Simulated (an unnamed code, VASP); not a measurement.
## Cross-check of Ti3Sn between VASP and the unnamed code

Wanted: the spread between two codes on one cell, functional and k mesh. The two relaxations start from unlike cells of this crystal (the structure described is the unnamed code's start), so only their ends are compared.

Program: the unnamed code. Level of theory: plane waves, with VASP 6.6.1 beside it; LDA. Results are calculated unless marked as measured.

**1. The structure**

It takes space group P6_3/mmc (No. 194, hexagonal). The conventional cell has a = 5.912 Å, b = 5.912 Å, c = 4.756 Å, α = 90.00°, β = 90.00°, γ = 120.00°. Ti has 8 Ti at 2.91 to 3.00 Å and 4 Sn at 2.94 to 2.96 Å nearest. Nearest to Sn lie 12 Ti at 2.94 to 2.96 Å. Farther neighbours are not listed.

Structure file:

```cif
data_structure
_symmetry_space_group_name_H-M 'P 1'
_symmetry_Int_Tables_number 1
_cell_length_a 5.9122
_cell_length_b 5.9122
_cell_length_c 4.7562
_cell_angle_alpha 90.000
_cell_angle_beta 90.000
_cell_angle_gamma 120.000
_cell_volume 143.98
loop_
_atom_site_label
_atom_site_type_symbol
_atom_site_fract_x
_atom_site_fract_y
_atom_site_fract_z
_atom_site_occupancy
Ti1 Ti 0.16425 0.32850 0.75000 1
Ti2 Ti 0.67150 0.83575 0.75000 1
Ti3 Ti 0.16425 0.83575 0.75000 1
Ti4 Ti 0.83575 0.67150 0.25000 1
Ti5 Ti 0.32850 0.16425 0.25000 1
Ti6 Ti 0.83575 0.16425 0.25000 1
Sn7 Sn 0.66667 0.33333 0.75000 1
Sn8 Sn 0.33333 0.66667 0.25000 1
```

**2. The unnamed code: relaxation of cell and atoms, LDA**

The unnamed code runs on its default PAW (the set named soft_2) files.

The relaxed volume is the usual yardstick between codes: in a stiff, nearly cubic crystal its relative difference is about their pressure difference at one cell divided by the bulk modulus.

input.yaml

```yaml
crystal:
  lattice:
    - [5.912182085, 0.0, 0.0]
    - [-2.9560910425, 5.1200998774, 0.0]
    - [0.0, 0.0, 4.756222]
  atoms:
    - { symbol: Ti, position: [0.164251, 0.328502, 0.75] }
    - { symbol: Ti, position: [0.671498, 0.835749, 0.75] }
    - { symbol: Ti, position: [0.164251, 0.835749, 0.75] }
    - { symbol: Ti, position: [0.835749, 0.671498, 0.25] }
    - { symbol: Ti, position: [0.328502, 0.164251, 0.25] }
    - { symbol: Ti, position: [0.835749, 0.164251, 0.25] }
    - { symbol: Sn, position: [0.66666667, 0.33333333, 0.75] }
    - { symbol: Sn, position: [0.33333333, 0.66666667, 0.25] }
kpoints:
  mp_grid: { grid: [6, 6, 6] }
hamiltonian:
  xc: lda
scf:
  occupations: { method: gaussian, width: 0.1 }
output:
  forces: true
  stress: true
  eigenvalues: true
relax:
  adjacent_minimum: "off"
  f_tol: 0.005
  max_steps: 60
  cell: { stress_tol: 0.03 }
```

Command:

```
$ dft run input.yaml --threads 4 --pin off --max-ram 8192MiB --backend cpu --events-out ev --progress --plain --runs-dir out
```

Numbers of over 12 decimals in the logs are rounded to 6 here.

What it wrote:

```text
Engine: dft, x86_64-unknown-linux-gnu
Pseudopotentials: kind: paw
Pseudopotential: Ti, paw, valence charge 12, recommended cutoff 420 eV (normal), Ti.paw
Pseudopotential: Sn, paw, valence charge 14, recommended cutoff 420 eV (normal), Sn.paw
Functional definition: SPW92
  exchange = slater_x
  correlation = pw_c
Crystal: 8 atoms, lattice volume = 143.975 Å³
Basis set: ecut = 420 eV, 2811 PW (Γ)
Bands: 60, of which v1, the nominal top of the filled ones, is band 50 counted from 1 (49 counted from 0)
Symmetry: 24 space group operations
Space group: P63/mmc (ITA 194), of the structure as read, at distance tolerance 5.2e-5 Å
k-points: 28 of 216
Non-local potential: Ti, projectors of the file, l = 0: 3, l = 1: 2, l = 2: 3, l = 3: 1
Non-local potential: Sn, projectors of the file, l = 0: 2, l = 1: 2, l = 2: 2, l = 3: 2
PAW form: soft (Blöchl's): semilocal exchange-correlation on the pseudo side does not see the compensation charge
PAW frozen core: Ti, regenerated for the run's functional, and the local potential with it (the file was generated under x = pbe(κ = 0.804, μ = 0.219515), c = pbe(β = 0.066725))
PAW frozen core: Sn, regenerated for the run's functional, and the local potential with it (the file was generated under x = pbe(κ = 0.804, μ = 0.219515), c = pbe(β = 0.066725))
PAW one-centre angular grid: Ti, 590 points (default); XC on 64 Gauss nodes
PAW one-centre angular grid: Sn, 590 points (default); XC on 64 Gauss nodes
Initial density: superposition of atomic densities (neutral atoms: chi_scale 0, normalization atom), corrected by the library's trained network
Initial wavefunctions: pseudopotential atomic-orbital guess
Functional: x = slater, c = lda
SCF iter   1: F=—  HF=-26463.545506 eV  |F-HF|=—  |Δ(HF+E_count)|=         —  Δρ=7.99e-3  dr2=5.33e-2  ethr=1.77e-3  ⟨swp⟩=7.4  Hψ=6903  notcnv=0
preconditioner: auto → Kerker (q_TF=auto, 2.567 Å⁻¹)  [metal: Δε(μ)=0.008 eV  Ē_g=10.620 eV  σ=0.100 eV  W_gap=0.04  n_scr=44 (ndim 8)  ℏωp=22.3 eV  f_vac=0.000  D(μ)=9.43/eV (n_scr^D=94)]
SCF iter   2: F=—  HF=-26463.531913 eV  |F-HF|=—  |Δ(HF+E_count)|=   1.36e-2  Δρ=3.62e-3  dr2=1.27e-2  ethr=5.33e-5  ⟨swp⟩=3.0  Hψ=3327  notcnv=0  defer=53
SCF iter   3: F=—  HF=-26463.529188 eV  |F-HF|=—  |Δ(HF+E_count)|=   2.72e-3  Δρ=7.43e-4  dr2=1.10e-3  ethr=1.27e-5  ⟨swp⟩=2.6  Hψ=2397  notcnv=0  defer=53
SCF iter   4: F=—  HF=-26463.528951 eV  |F-HF|=—  |Δ(HF+E_count)|=   2.37e-4  Δρ=1.59e-4  dr2=6.00e-5  ethr=1.10e-6  ⟨swp⟩=2.0  Hψ=2081  notcnv=0  defer=53
SCF iter   5: F=—  HF=-26463.528924 eV  |F-HF|=—  |Δ(HF+E_count)|=   2.73e-5  Δρ=6.12e-5  dr2=5.92e-6  ethr=6.00e-8  ⟨swp⟩=2.6  Hψ=3090  notcnv=0  defer=53
SCF iter   6: F=—  HF=-26463.528921 eV  |F-HF|=—  |Δ(HF+E_count)|=   2.34e-6  Δρ=1.75e-5  dr2=6.82e-7  ethr=5.92e-9  ⟨swp⟩=2.0  Hψ=2855  notcnv=0  defer=53
SCF iter   7: F=-26463.528921 eV  HF=-26463.528921 eV  |F-HF|=1.91e-8  |Δ(HF+E_count)|=   1.25e-7  Δρ=5.59e-6  dr2=3.36e-8  ethr=1.00e-10  ⟨swp⟩=10.8  Hψ=6824  notcnv=0
SCF 1 converged in 7 iterations: F = -26463.528921 eV  dr2 = 3.36e-8
  greatest PAW one-centre occupation: 0.999 electrons in one spin orbital (limit 2), on the Ti atom at site 5 (counted from 0), in its partial waves of l = 0
relax step   1: F+E_penalty+E_count = -26463.52892130 eV  Δ(F+E_penalty+E_count) = +0.000e0 eV  max|allowed force component| = 6.829e-2 eV/Å  Δτ_max = 0.0000 Å  P = -8.072 GPa  Ω = 143.975 Å³  (7 SCF iters, dr2 threshold 1.00e-7 eV, accepted)
[...]
relax step   5: F+E_penalty+E_count = -26463.78691331 eV  Δ(F+E_penalty+E_count) = -5.035e-6 eV  max|allowed force component| = 2.548e-3 eV/Å  Δτ_max = 0.0005 Å  P = -0.002 GPa  Ω = 134.446 Å³  energy of the carried Pulay correction = +2.723e-3 eV  (6 SCF iters, dr2 threshold 3.41e-8 eV, accepted)
[...]
relax step   6: F+E_penalty+E_count = -26463.78471934 eV  Δ(F+E_penalty+E_count) = +2.194e-3 eV  max|allowed force component| = 2.346e-3 eV/Å  Δτ_max = 0.0000 Å  P = -0.015 GPa  Ω = 134.446 Å³  stress off target by 1.77e-2 GPa  SCF on the basis re-selected at this cell (its energy is not comparable with the rows above)  (6 SCF iters)
basis re-selected at this cell: Δ(F+E_penalty+E_count) = +2.194e-3 eV, ΔP = -0.014 GPa vs the last step (what re-selecting the basis moved, of the pressure what is left beyond the Pulay correction that the steps carried, after the strain that the cell walked since its last selection, with what the two solves' SCF thresholds leave and, on support functions, any second-order correction that the steps lacked; it is no m [...]
SCF converged after 6 iterations
Free energy (F): -26463.784719 eV
Harris-Foulkes:  -26463.784719 eV  (|F-HF|=0.00e0)
Internal energy: -26463.738349 eV  (E = F + TS)
E sigma→0 (E₀):  -26463.761534 eV
Entropy (-TS):   -0.046371 eV (-5.796 meV/atom)
Fermi energy:    14.851802 eV
--- Per-component energies (eV) ---
  E_band       = -865.915915
  E_kinetic    = 2029.686543
  E_local      = -5789.910022  (includes V_loc(G=0)·N_el)
  E_nonlocal   = 21.616927
  E_hartree    = 2781.697609
  E_xc         = -1344.129606
  E_vxc        = -935.624352  (∫ρ·V_xc dr)
  E_paw        = -13993.012275  (= ΣΔE_a)
  E_vpaw       = -1755.080629  (= ΣTr[D̂ρ^β])
  E_aug_tail   = 0.000612  (compensation charges beyond the density's cutoff)
  E_ewald      = -10172.493635
  E_core_change = 2.805498  (= ΣΔE_core)
  E_smearing   = -0.046371  (= −TS)
  E_closure    = -0.000000  (closes the sum)
  Σ components = -26463.784719   (vs F -26463.784719, Δ=0.00e0)
--- Forces (eV/Å), atoms counted from 1 ---
  atom   1  Ti    -0.00000000     0.00234613     0.00000000
  atom   2  Ti    -0.00203181    -0.00117307    -0.00000000
  atom   3  Ti     0.00203181    -0.00117307    -0.00000000
  atom   4  Ti     0.00000000    -0.00234613    -0.00000000
  atom   5  Ti     0.00203181     0.00117307     0.00000000
  atom   6  Ti    -0.00203181     0.00117307     0.00000000
  atom   7  Sn     0.00000000    -0.00000000    -0.00000000
  atom   8  Sn    -0.00000000     0.00000000     0.00000000
  max |Σ_I F_I| component: 5.64e-18 eV/Å
--- Stress (GPa, compression-positive) ---
       -0.017652      -0.000000       0.000000
       -0.000000      -0.017652       0.000000
        0.000000       0.000000      -0.010774
  P = ⅓ Tr σ = -0.0154 GPa (-0.154 kbar)
--- Band table (eV; the first three rows and the last of 28) ---
  k-point 0: bands = [... 46 lower, 13.8277, 13.8277, 13.9756, 14.4197, 15.2477, 15.3162, 15.3162, 15.3676, ... 6 higher]
  k-point 1: bands = [... 46 lower, 13.6001, 13.9558, 14.1411, 14.5763, 15.1928, 15.1928, 15.3594, 15.3594, ... 6 higher]
  k-point 2: bands = [... 46 lower, 13.7914, 14.2002, 14.3109, 14.6982, 14.9242, 14.9242, 15.0331, 15.0331, ... 6 higher]
  k-point 27: bands = [... 46 lower, 14.2380, 14.2380, 14.5107, 14.5107, 15.1851, 15.1851, 15.4335, 15.4335, ... 6 higher]
--- Relaxed structure (5 steps of the walk, 4 accepted, 1 SCFs on fresh bases) ---
  F+E_penalty+E_count = -26463.78471934 eV   max|allowed force component| = 2.346e-3 eV/Å   (the final SCF, on the basis selected at the relaxed cell)
  cell:  # Å, volume = 134.4455 Å³
    - [5.773477, 0.0, 0.0]
    - [-2.886739, 4.999978, 0.0]
    - [0.0, 0.0, 4.657370]
  atoms:
    - { symbol: Ti, position: [0.163805, 0.327610, 0.750000] }
    - { symbol: Ti, position: [0.672390, 0.836195, 0.750000] }
    - { symbol: Ti, position: [0.163805, 0.836195, 0.750000] }
    - { symbol: Ti, position: [0.836195, 0.672390, 0.250000] }
    - { symbol: Ti, position: [0.327610, 0.163805, 0.250000] }
    - { symbol: Ti, position: [0.836195, 0.163805, 0.250000] }
    - { symbol: Sn, position: [0.666667, 0.333333, 0.750000] }
    - { symbol: Sn, position: [0.333333, 0.666667, 0.250000] }
```

The job ended after 13 s (4 threads of Intel Xeon 6975P-C (Granite Rapids), shared host; peak memory 0.7 GiB).

Reading the cycles: dr2 is the Hartree energy of the density residual (eV), the measure of convergence; HF is the Harris–Foulkes estimate of the energy, which meets the free energy F at convergence.

[end of part 1 of 2]

[Lines on the potential files, build, host, timing and source positions are cut from VASP's logs without a mark.]

[Logs are printed without paths, hosts, clocks, repeated set-up lines and the standing remarks that a program may print on its own settings, such as how far it seeks lower states.]

[Hosts, paths, dates, database ids (printed as entryN), source tags and the programs' standing remarks are cut or masked in the printed files.]

[VASP runs that did not converge can be left out without a line of their own.]
